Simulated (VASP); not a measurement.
# ZnCu2SnS4: S into a neighbouring S vacancy, part 4 of 4

Aim: the barrier for one hop in ZnCu2SnS4: S into a neighbouring S vacancy. The start is a cell from a database of measured crystal structures.

VASP 6.6.1; LDA, no spin polarisation; plane waves and PAW (Sn, Zn, Cu, S).

So far. Step 4 (Relax the start): The run ended after 23 ionic steps, 1.064 eV below its first step, once the forces on the free atoms met EDIFFG = -0.05. Step 5 (Relax the end): The run ended after 20 ionic steps, 1.146 eV below its first step, once the forces on the free atoms met EDIFFG = -0.05.

### Step 6. Nudged elastic band

Images on a straight line between the ends relax across the path, while springs keep them spaced along it.

INCAR reads:

```
SYSTEM = Zn2Cu4Sn2S7
PREC = Normal
ENCUT = 300
EDIFF = 1E-05
NELM = 120
ISMEAR = 1
SIGMA = 0.15
LREAL = Auto
ALGO = Fast
GGA = CA
NBANDS = 74
LASPH = .TRUE.
LWAVE = .FALSE.
LCHARG = .FALSE.
IMAGES = 3
SPRING = -5
IBRION = 3
POTIM = 0.15
NSW = 60
EDIFFG = -0.05
ISYM = 0
ISIF = 0
SMASS = 1
```

POSCAR reads:

```
Zn2Cu4Sn2S7
1.0
   -2.6626997803      2.6626997803      5.3158132472
    2.6626997803     -2.6626997803      5.3158132472
    5.3253995606      5.3253995606    -10.6316264944
Sn Zn Cu S
2 2 4 7
Direct
    0.5053015320      0.5245173832      0.0504721608
    0.5022502880      0.4948653873      0.4968788231
    0.1708212860      0.7474818515      0.2282214985
    0.2514520353      0.7598689539      0.7494954650
    0.7637543964      0.1525859562      0.2311642223
    0.7494785978      0.2545698100      0.7480772388
    0.9932349672      0.0025367055      0.9873154202
    0.0981510372      0.0903369774      0.5593112819
    0.6369292768      0.6305038978      0.7603928561
    0.8907176410      0.3646330254      0.4889777339
    0.8488178822      0.3577822293      0.9812074517
    0.0986901136      0.1049424397      0.2218738831
    0.1064080879      0.1183796500      0.7378383192
    0.3577014557      0.8714762738      0.9891361106
    0.3801257855      0.8914451975      0.4960132461
```

KPOINTS reads:

```
Automatic mesh
0
Gamma
4 4 4
0 0 0
```

00/POSCAR reads:

```
Zn2Cu4Sn2S7
1.0
   -2.6626997803      2.6626997803      5.3158132472
    2.6626997803     -2.6626997803      5.3158132472
    5.3253995606      5.3253995606    -10.6316264944
Sn Zn Cu S
2 2 4 7
Direct
    0.5053015320      0.5245173832      0.0504721608
    0.5022502880      0.4948653873      0.4968788231
    0.1708212860      0.7474818515      0.2282214985
    0.2514520353      0.7598689539      0.7494954650
    0.7637543964      0.1525859562      0.2311642223
    0.7494785978      0.2545698100      0.7480772388
    0.9932349672      0.0025367055      0.9873154202
    0.0981510372      0.0903369774      0.5593112819
    0.6369292768      0.6305038978      0.7603928561
    0.8907176410      0.3646330254      0.4889777339
    0.8488178822      0.3577822293      0.9812074517
    0.0986901136      0.1049424397      0.2218738831
    0.1064080879      0.1183796500      0.7378383192
    0.3577014557      0.8714762738      0.9891361106
    0.3801257855      0.8914451975      0.4960132461
```

01/POSCAR reads:

```
Zn2Cu4Sn2S7
1.0
   -2.6626997803      2.6626997803      5.3158132472
    2.6626997803     -2.6626997803      5.3158132472
    5.3253995606      5.3253995606    -10.6316264944
Sn Zn Cu S
2 2 4 7
Direct
    0.4846022315      0.4949568619      0.0253415052
    0.5015115967      0.4967701165      0.4978033163
    0.1931947506      0.7486288917      0.2339728056
    0.2608317648      0.7492852009      0.7550064499
    0.7618399685      0.1782090442      0.2363750749
    0.7345574416      0.2658132152      0.7532706146
    1.0008438192      0.0056293856      0.9933038977
    0.0674338924      0.0626409033      0.5302579746
    0.6421265692      0.6355247523      0.7641719338
    0.8928334194      0.3700690134      0.4926981628
    0.8598241845      0.3631567723      0.9888427877
    0.1004012114      0.1069644431      0.2259076594
   -0.0097598944     -0.0031641698      0.6188756649
    0.3665792452      0.8753308305      0.9964794304
    0.3822121237      0.8960452442      0.4999005069
```

02/POSCAR reads:

```
Zn2Cu4Sn2S7
1.0
   -2.6626997803      2.6626997803      5.3158132472
    2.6626997803     -2.6626997803      5.3158132472
    5.3253995606      5.3253995606    -10.6316264944
Sn Zn Cu S
2 2 4 7
Direct
    0.4639029310      0.4653963406      0.0002108497
    0.5007729054      0.4986748457      0.4987278096
    0.2155682152      0.7497759318      0.2397241127
    0.2702114943      0.7387014479      0.7605174348
    0.7599255406      0.2038321321      0.2415859274
    0.7196362854      0.2770566204      0.7584639904
    1.0084526712      0.0087220656      0.9992923752
    0.0367167476      0.0349448293      0.5012046674
    0.6473238615      0.6405456068      0.7679510114
    0.8949491978      0.3755050014      0.4964185917
    0.8708304868      0.3685313154      0.9964781237
    0.1021123092      0.1089864464      0.2299414356
   -0.1259278767     -0.1247079896      0.4999130106
    0.3754570346      0.8791853872      1.0038227502
    0.3842984620      0.9006452909      0.5037877678
```

03/POSCAR reads:

```
Zn2Cu4Sn2S7
1.0
   -2.6626997803      2.6626997803      5.3158132472
    2.6626997803     -2.6626997803      5.3158132472
    5.3253995606      5.3253995606    -10.6316264944
Sn Zn Cu S
2 2 4 7
Direct
    0.4432036305      0.4358358194     -0.0249198059
    0.5000342140      0.5005795749      0.4996523028
    0.2379416798      0.7509229720      0.2454754198
    0.2795912238      0.7281176949      0.7660284197
    0.7580111127      0.2294552200      0.2467967800
    0.7047151291      0.2883000255      0.7636573662
    1.0160615231      0.0118147456      1.0052808526
    0.0059996028      0.0072487552      0.4721513602
    0.6525211538      0.6455664614      0.7717300891
    0.8970649762      0.3809409893      0.5001390206
    0.8818367892      0.3739058584      1.0041134597
    0.1038234071      0.1110084498      0.2339752118
   -0.2420958590     -0.2462518094      0.3809503563
    0.3843348240      0.8830399440      1.0111660701
    0.3863848002      0.9052453376      0.5076750286
```

04/POSCAR reads:

```
Zn2Cu4Sn2S7
1.0
   -2.6626997803      2.6626997803      5.3158132472
    2.6626997803     -2.6626997803      5.3158132472
    5.3253995606      5.3253995606    -10.6316264944
Sn Zn Cu S
2 2 4 7
Direct
    0.4225043300      0.4062752981     -0.0500504615
    0.4992955227      0.5024843041      0.5005767960
    0.2603151444      0.7520700122      0.2512267269
    0.2889709533      0.7175339419      0.7715394046
    0.7560966848      0.2550783080      0.2520076326
    0.6897939729      0.2995434307      0.7688507420
    1.0236703751      0.0149074257      1.0112693301
   -0.0247175420     -0.0204473189      0.4430980529
    0.6577184462      0.6505873159      0.7755091668
    0.8991807546      0.3863769773      0.5038594495
    0.8928430915      0.3792804014      1.0117487957
    0.1055345049      0.1130304532      0.2380089881
   -0.3582638413     -0.3677956292      0.2619877020
    0.3932126135      0.8868945007      1.0185093899
    0.3884711385      0.9098453843      0.5115622894
```

Potentials, in the order of the species: Sn, Zn, Cu and S (LDA family, release 64).

Started as:

```sh
mpirun -np 3 vasp_std
```

The log of the run:

```text
[banner, memory and clock lines left out]
running    3 mpi-ranks, on    1 nodes
 each image running on    1 cores
[...]
01/POSCAR found :  4 types and      15 ions
 LDA part: xc-table for (Slater(with rela. corr.)+CA(PZ))
 , standard interpolation
[...]
00/POSCAR found :  4 types and      15 ions
[...]
04/POSCAR found :  4 types and      15 ions
 POSCAR, INCAR and KPOINTS ok, starting setup
[...]
entering main loop
       N       E                     dE             d eps       ncg     rms          rms(c)
DAV:   1     0.897483696833E+03    0.89748E+03   -0.35125E+04  5328   0.119E+03
DAV:   2     0.729318766028E+02   -0.82455E+03   -0.78967E+03  5442   0.339E+02
DAV:   3    -0.625574733967E+02   -0.13549E+03   -0.13057E+03  6846   0.155E+02
DAV:   4    -0.742684014943E+02   -0.11711E+02   -0.11572E+02  8328   0.495E+01
[...]
RMM:  15    -0.680684493888E+02   -0.76351E-04   -0.17834E-03  6629   0.144E-01    0.325E-02
RMM:  16    -0.680684664648E+02   -0.17076E-04   -0.29241E-04  5417   0.578E-02    0.282E-02
RMM:  17    -0.680684622757E+02    0.41891E-05   -0.56643E-05  4265   0.530E-02
   1 F= -.68068462E+02 E0= -.68068206E+02  d E =-.680685E+02
[... from here on, the cycles between the ionic steps are left out ...]
   2 F= -.68883072E+02 E0= -.68882509E+02  d E =-.814610E+00
   6 F= -.69165203E+02 E0= -.69165383E+02  d E =-.613304E-01
  11 F= -.69384220E+02 E0= -.69384449E+02  d E =-.328356E-01
  16 F= -.69491866E+02 E0= -.69492082E+02  d E =-.152268E-01
  21 F= -.69539720E+02 E0= -.69539922E+02  d E =-.683921E-02
  26 F= -.69563269E+02 E0= -.69563472E+02  d E =-.370949E-02
  31 F= -.69577557E+02 E0= -.69577765E+02  d E =-.243091E-02
  36 F= -.69587683E+02 E0= -.69587899E+02  d E =-.178873E-02
  41 F= -.69595449E+02 E0= -.69595673E+02  d E =-.142793E-02
  46 F= -.69602029E+02 E0= -.69602258E+02  d E =-.127302E-02
  51 F= -.69608542E+02 E0= -.69608776E+02  d E =-.134525E-02
  56 F= -.69615240E+02 E0= -.69615478E+02  d E =-.136686E-02
  59 F= -.69619445E+02 E0= -.69619684E+02  d E =-.140028E-02
  60 F= -.69620862E+02 E0= -.69621100E+02  d E =-.141666E-02
damped:  g(F)=  0.676E-02 g(S)=  0.000E+00 dE (1.order)=-0.136E-01
```

The job ended after 72 min (3 MPI ranks of Intel Xeon 6975P-C (Granite Rapids), shared host; peak memory 0.97 GiB).

From OUTCAR (step 6):

```text
  tangential force (eV/A)        -1.430960
  left and right image   1.367101  1.425539 A

  tangential force (eV/A)        -1.426206
  left and right image   1.373093  1.432484 A

 k-point     1 :       0.0000    0.0000    0.0000
  band No.  band energies     occupation
    ...
     55       3.3500      2.00000
     56       3.7708      2.00000
     57       3.9318      2.00015
     58       4.0154      2.00257
     59       4.2305      2.05795
     60       4.5007      0.04252
     61       5.9983     -0.00000
     62       6.3204     -0.00000
     63       6.3270     -0.00000
     64       6.8833     -0.00000
    ...

 POSITION                                       TOTAL-FORCE (eV/Angst)
 -----------------------------------------------------------------------------------
     -0.19886     -0.28098      4.93106         0.195852      0.152094     -0.084696
      2.61197      2.62547      0.00027        -0.076754     -0.049867      0.014616
      2.65122     -0.27196      2.52295         0.003307     -0.331473     -0.180286
      5.19024      2.46357     -2.59121        -0.076838      0.021786     -0.028166
     -0.46892      2.73650      2.45416        -0.252076     -0.007992     -0.102452
      2.60954      5.21357     -2.60718        -0.158080     -0.000393      0.088490
      5.25380      5.26697    -10.49098        -0.082522     -0.111097     -0.005815
      2.51052      2.52175     -5.06489         0.130645      0.131228      0.040476
      4.03126      4.03077     -1.34067        -0.103102     -0.059869     -0.014638
      1.06893      3.85153      1.41996        -0.065470     -0.102715      0.054872
      3.80447      6.53378     -3.92340        -0.085597     -0.183571     -0.102954
      1.15138      1.15818     -1.28203        -0.071224     -0.093556      0.035709
      3.39626      3.30795      3.78433         0.864859      0.760201      0.342472
      6.49482      3.77321     -3.90647        -0.105216     -0.064585     -0.093037
      3.95664      1.17853      1.42982        -0.117783     -0.060191      0.035409
 -----------------------------------------------------------------------------------
    total drift:                                0.005796      0.009099      0.005525

  FREE ENERGIE OF THE ION-ELECTRON SYSTEM (eV)
  ---------------------------------------------------
  free  energy   TOTEN  =       -69.6208619042 eV

  energy  without entropy=      -69.6215775481  energy(sigma->0) =      -69.62110045

  tangential force (eV/A)        -1.422442
  left and right image   1.379102  1.439441 A

[... 5 parts as in an earlier step ...]

[... 10 further parts left out ...]
[key lines of the parts left out:]
E-fermi :   4.3868
```

CONTCAR:

```
Zn2Cu4Sn2S7
   1.00000000000000
    -2.6626997803000001    2.6626997803000001    5.3158132472000004
     2.6626997803000001   -2.6626997803000001    5.3158132472000004
     5.3253995606000002    5.3253995606000002  -10.6316264944000007
  Sn              Zn              Cu              S
     2     2     4     7
Direct
     0.4110483452437024    0.4264683298359611   -0.0450521079015169
     0.4930346214239574    0.4904996909772004    0.4917421438627274
     0.1862365469278770    0.7351497962351002    0.2233872561498321
     0.2188805720281185    0.7308934796998808    0.7186131737894488
     0.7446937211184544    0.1427815046774195    0.2129018175315874
     0.7337724490046630    0.2447898561746772    0.7345098693713025
     0.0022565870724028   -0.0002162612533706    0.9877913650715260
    -0.0028669251496008   -0.0049744443848015    0.4724781647786278
     0.6307939014340087    0.6308844486633763    0.7569413398254784
     0.8567979150341594    0.3342827844957438    0.4619804243627672
     0.8578774128922655    0.3453695647049753    0.9706544484938289
     0.0968964826292460    0.0956185969595364    0.2168437870127082
     0.9771138629478731    0.9936966735510955    0.6294553035162427
     0.3410924194381791    0.8521546045915004    0.9640620575250336
     0.3557907150280916    0.8774617551553214    0.4821388724957432
```

The band used up its steps before its forces met the threshold, so no barrier is taken from it.

### Step 7. Results

```
result : none
```

What this shows: The session ends without its result: «nudged elastic band» used up its steps.

[Lines on the potential files, build, host, timing and source positions are cut from VASP's logs without a mark.]

[Logs are printed without paths, hosts, clocks, repeated set-up lines and the standing remarks that a program may print on its own settings, such as how far it seeks lower states.]

[Hosts, paths, dates, database ids (printed as entryN), source tags and the programs' standing remarks are cut or masked in the printed files.]

[Runs that stopped without an error message from VASP are left out.]
